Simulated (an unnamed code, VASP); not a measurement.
# Ga2Se3: VASP beside the unnamed code

Wanted: the spread between two codes on one cell, functional and k mesh. The cell is taken from a series of runs on this material, whose earlier steps may have relaxed, scaled, displaced or heated it; both programs get it as it stands.

Calculated with the unnamed code; plane waves, with VASP 6.6.1 beside it; PBE0.

### 1. The starting structure

The structure is monoclinic, space group Cc (No. 9). Conventional cell: a = 6.660 Å, b = 11.650 Å, c = 6.660 Å, α = 90.00°, β = 108.12°, γ = 90.00°. Nearest to Ga lie 4 Se at 2.32 to 2.47 Å. Nearest to Ga lie 4 Se at 2.34 to 2.48 Å. Se has 3 Ga at 2.47 Å nearest. Se has 3 Ga at 2.42 to 2.48 Å nearest. Nearest to Se lie 2 Ga at 2.32 to 2.34 Å. Farther neighbours and most contacts between anions are not listed.

### 2. VASP: single point, PBE0

With cell and atoms fixed, the geometry can't cause a difference; cores, projectors, grids and the points listed under the comparison can.

Lines of VASP's logs that name or quote its potential files are left out.

The run reads the wave functions of an earlier VASP run, which isn't shown here.

The input, INCAR:

```
SYSTEM = Ga2Se3
PREC = Accurate
ENCUT = 400
EDIFF = 1E-06
NELM = 100
ISMEAR = 0
SIGMA = 0.01
LREAL = .FALSE.
ALGO = Normal
LHFCALC = .TRUE.
AEXX = 0.25
GGA = PE
LASPH = .TRUE.
NBANDS = 54
PRECFOCK = Fast
LORBIT = 11
LWAVE = .FALSE.
LCHARG = .FALSE.
KPAR = 4
NCORE = 4
ISIF = 2
```

The input, POSCAR:

```
Ga2Se3
1.0
    3.3300000000     -5.8250000000      0.0000000000
    3.3300000000      5.8250000000      0.0000000000
   -2.0713146338      0.0000000000      6.3297121331
Ga Se
4 6
Direct
    0.2131000000      0.7267000000      0.9967000000
    0.7267000000      0.2131000000      0.4967000000
    0.5798000000      0.4202000000      0.0000000000
    0.4202000000      0.5798000000      0.5000000000
    0.6161000000      0.1017000000      0.1073000000
    0.1017000000      0.6161000000      0.6073000000
    0.2504000000      0.4140000000      0.1116000000
    0.4140000000      0.2504000000      0.6116000000
    0.9481000000      0.7895000000      0.1368000000
    0.7895000000      0.9481000000      0.6368000000
```

The input, KPOINTS:

```
Automatic mesh
0
Gamma
4 4 2
0 0 0
```

Potentials, in the order of the species: Ga_d and Se (PBE family, release 64).

The run is started by

```bash
mpirun -np 16 vasp_std
```

Numbers of over 12 decimals in the logs are rounded to 6 here.

What it wrote:

```text
[banner, memory and clock lines left out]
running   16 mpi-ranks, on    1 nodes
 distrk:  each k-point on    4 cores,    4 groups
 distr:  one band on    4 cores,    1 groups

 POSCAR found type information on POSCAR GaSe
 POSCAR found :  2 types and      10 ions
 LDA part: xc-table for (Slater+PW92), standard interpolation
 found WAVECAR, reading the header
 POSCAR, INCAR and KPOINTS ok, starting setup
 FFT: planning ... GRIDC
 FFT: planning ... GRID_SOFT
 FFT: planning ... GRID
 reading WAVECAR
 the WAVECAR file was read successfully
 initial charge from wavefunction
 entering main loop
       N       E                     dE             d eps       ncg     rms          rms(c)
DAV:   1    -0.511625117964E+02   -0.51163E+02   -0.28238E+00  2250   0.239E+01    0.190E+00
DAV:   2    -0.512288747971E+02   -0.66363E-01   -0.69572E-01  1946   0.522E+00    0.304E+00
DAV:   3    -0.512198567061E+02    0.90181E-02   -0.49751E-02  2240   0.156E+00    0.203E+00
DAV:   4    -0.512157731533E+02    0.40836E-02   -0.93021E-03  1662   0.616E-01    0.121E+00
DAV:   5    -0.512147831386E+02    0.99001E-03   -0.19404E-03  1984   0.226E-01    0.697E-01
DAV:   6    -0.512144603074E+02    0.32283E-03   -0.34757E-04  1704   0.126E-01    0.395E-01
DAV:   7    -0.512143378736E+02    0.12243E-03   -0.10661E-04  1960   0.770E-02    0.216E-01
DAV:   8    -0.512142998130E+02    0.38061E-04   -0.44998E-05  1696   0.484E-02    0.116E-01
DAV:   9    -0.512142887080E+02    0.11105E-04   -0.13570E-05  1944   0.319E-02    0.620E-02
DAV:  10    -0.512142855701E+02    0.31379E-05   -0.43455E-06  1568   0.171E-02    0.331E-02
DAV:  11    -0.512142848495E+02    0.72061E-06   -0.13160E-06   990   0.107E-02
   1 F= -.51214285E+02 E0= -.51214285E+02  d E =-.718982E-45
```

From OUTCAR (step 2):

```text
ion  position               nearest neighbor table
   1  0.213  0.727  0.997-   9 2.32   7 2.45   6 2.47   5 2.47
   2  0.727  0.213  0.497-  10 2.32   8 2.45   5 2.47   6 2.47
   3  0.580  0.420  0.000-   9 2.34   7 2.42   5 2.47   8 2.48
   4  0.420  0.580  0.500-  10 2.34   8 2.42   6 2.47   7 2.48
   5  0.616  0.102  0.107-   2 2.47   3 2.47   1 2.47
   6  0.102  0.616  0.607-   1 2.47   4 2.47   2 2.47
   7  0.250  0.414  0.112-   3 2.42   1 2.45   4 2.48
   8  0.414  0.250  0.612-   4 2.42   2 2.45   3 2.48
   9  0.948  0.789  0.137-   1 2.32   3 2.34
  10  0.789  0.948  0.637-   2 2.32   4 2.34

  LATTYP: Found a base centered monoclinic cell.
 ALAT       =     6.6600000000
 B/A-ratio  =     1.7492492492
 C/A-ratio  =     1.0000000000
 COS(beta)  =    -0.3110082033

 Subroutine GETGRP returns: Found  2 space group operations
 (whereof  1 operations were pure point group operations)

The static configuration has the point symmetry C_1 .
 The point group associated with its full space group is C_1h.

 Found     14 irreducible k-points:

   k-points           NKPTS =     14   k-points in BZ     NKDIM =     32   number of bands    NBANDS=     54

   dimension x,y,z NGX =    48 NGY =   48 NGZ =   48
   dimension x,y,z NGXF=    96 NGYF=   96 NGZF=   96

   ENCUT  =  400.0 eV  29.40 Ry    5.42 a.u.  10.94 10.94 10.86*2*pi/ulx,y,z

   NELECT =      88.0000    total number of electrons

 k-points in reciprocal lattice and weights: Automatic mesh
   0.00000000  0.00000000  0.00000000       0.031
   0.25000000  0.00000000  0.00000000       0.125
   0.50000000  0.00000000  0.00000000       0.062
   0.25000000  0.25000000  0.00000000       0.062
   0.50000000  0.25000000  0.00000000       0.125
  -0.25000000  0.25000000  0.00000000       0.062
   0.50000000  0.50000000  0.00000000       0.031
   0.00000000  0.00000000  0.50000000       0.031
   0.25000000  0.00000000  0.50000000       0.125
[...]
-0.25000000  0.25000000  0.50000000       0.062
   0.50000000  0.50000000  0.50000000       0.031

  exchange ACFDT corr.  =         0.00000000  see jH, gK, PRB 81, 115126

 average (electrostatic) potential at core
       1 -60.1809       2 -60.1809       3 -60.1999       4 -60.1999       5 -51.1233
       6 -51.1233       7 -51.2102       8 -51.2102       9 -50.3389      10 -50.3389

 E-fermi :   2.1101

 k-point     1 :       0.0000    0.0000    0.0000
  band No.  band energies     occupation
    ...
     40       0.8896      2.00000
     41       0.9794      2.00000
     42       1.5397      2.00000
     43       1.8485      2.00000
     44       2.0125      2.00000
     45       4.8098      0.00000
     46       5.4118      0.00000
     47       6.1750      0.00000
     48       6.6991      0.00000
     49       8.1118      0.00000
    ...

 k-point     2 :       0.2500    0.0000    0.0000
  band No.  band energies     occupation
    ...
     40       0.2077      2.00000
     41       0.4374      2.00000
     42       0.7207      2.00000
     43       1.4622      2.00000
     44       1.9093      2.00000
     45       5.7835      0.00000
     46       6.3313      0.00000
     47       6.7728      0.00000
     48       6.9303      0.00000
     49       7.6929      0.00000
    ...

 k-point     3 :       0.5000    0.0000    0.0000
  band No.  band energies     occupation
    ...
     40       0.0404      2.00000
     41       0.2786      2.00000
     42       0.5040      2.00000
     43       1.0415      2.00000
     44       1.8055      2.00000
     45       6.1322      0.00000
     46       6.3311      0.00000
     47       6.4188      0.00000
     48       7.0155      0.00000
     49       7.6078      0.00000
    ...

  Total        0.7690168      2.1742113     -0.2866836      0.0000000      0.0000000     -0.7903729
  in kB        5.0175565     14.1859428     -1.8705067      0.0000000      0.0000000     -5.1568976
  external PRESSURE =       5.7776642 kB  Pullay stress =       0.0000000 kB

  energy-cutoff  :      400.00
  volume of cell :      245.56
      direct lattice vectors                 reciprocal lattice vectors
     3.330000000 -5.825000000  0.000000000     0.150150150 -0.085836910  0.049134652
     3.330000000  5.825000000  0.000000000     0.150150150  0.085836910  0.049134652
    -2.071314634  0.000000000  6.329712133     0.000000000  0.000000000  0.157985068

 POSITION                                       TOTAL-FORCE (eV/Angst)
 -----------------------------------------------------------------------------------
      1.06505      2.99172      6.30882         0.173528     -0.252366     -0.177333
      2.10071     -2.99172      3.14397         0.173528      0.252366     -0.177333
      3.33000     -0.92967      0.00000         0.038321     -0.229616     -0.127256
      2.29434      0.92967      3.16486         0.038321      0.229616     -0.127256
      2.16802     -2.99638      0.67918        -0.101342      0.073034      0.082821
      1.13236      2.99638      3.84403        -0.101342     -0.073034      0.082821
      1.98129      0.95297      0.70640         0.033849      0.017259      0.192091
      0.94564     -0.95297      3.87125         0.033849     -0.017259      0.192091
      5.50285     -0.92384      0.86590        -0.144356      0.162878      0.029676
      4.46719      0.92384      4.03076        -0.144356     -0.162878      0.029676
 -----------------------------------------------------------------------------------
    total drift:                               -0.000368     -0.000002     -0.001731

  FREE ENERGIE OF THE ION-ELECTRON SYSTEM (eV)
  ---------------------------------------------------
  free  energy   TOTEN  =       -51.2142848495 eV

  energy  without entropy=      -51.2142848495  energy(sigma->0) =      -51.21428485

 total charge
# of ion       s       p       d       tot
------------------------------------------
    1        0.813   0.739  10.042  11.595
    2        0.813   0.739  10.042  11.595
    3        0.812   0.738  10.041  11.592
    4        0.812   0.738  10.041  11.592
    5        1.473   2.409   0.030   3.912
    6        1.473   2.409   0.030   3.912
    7        1.475   2.415   0.032   3.922
    8        1.475   2.415   0.032   3.922
    9        1.480   2.418   0.031   3.929
   10        1.480   2.418   0.031   3.929
--------------------------------------------------
tot         12.107  17.440  40.352  69.898

[... 3 further parts left out ...]
```

The run ends at a pressure of 0.58 GPa, with forces up to 0.35 eV/Å.

(Continued in part 2 of 2.)

[Lines on the potential files, build, host, timing and source positions are cut from VASP's logs without a mark.]

[Logs are printed without paths, hosts, clocks, repeated set-up lines and the standing remarks that a program may print on its own settings, such as how far it seeks lower states.]

[Hosts, paths, dates, database ids (printed as entryN), source tags and the programs' standing remarks are cut or masked in the printed files.]

[VASP runs that did not converge can be left out without a line of their own.]
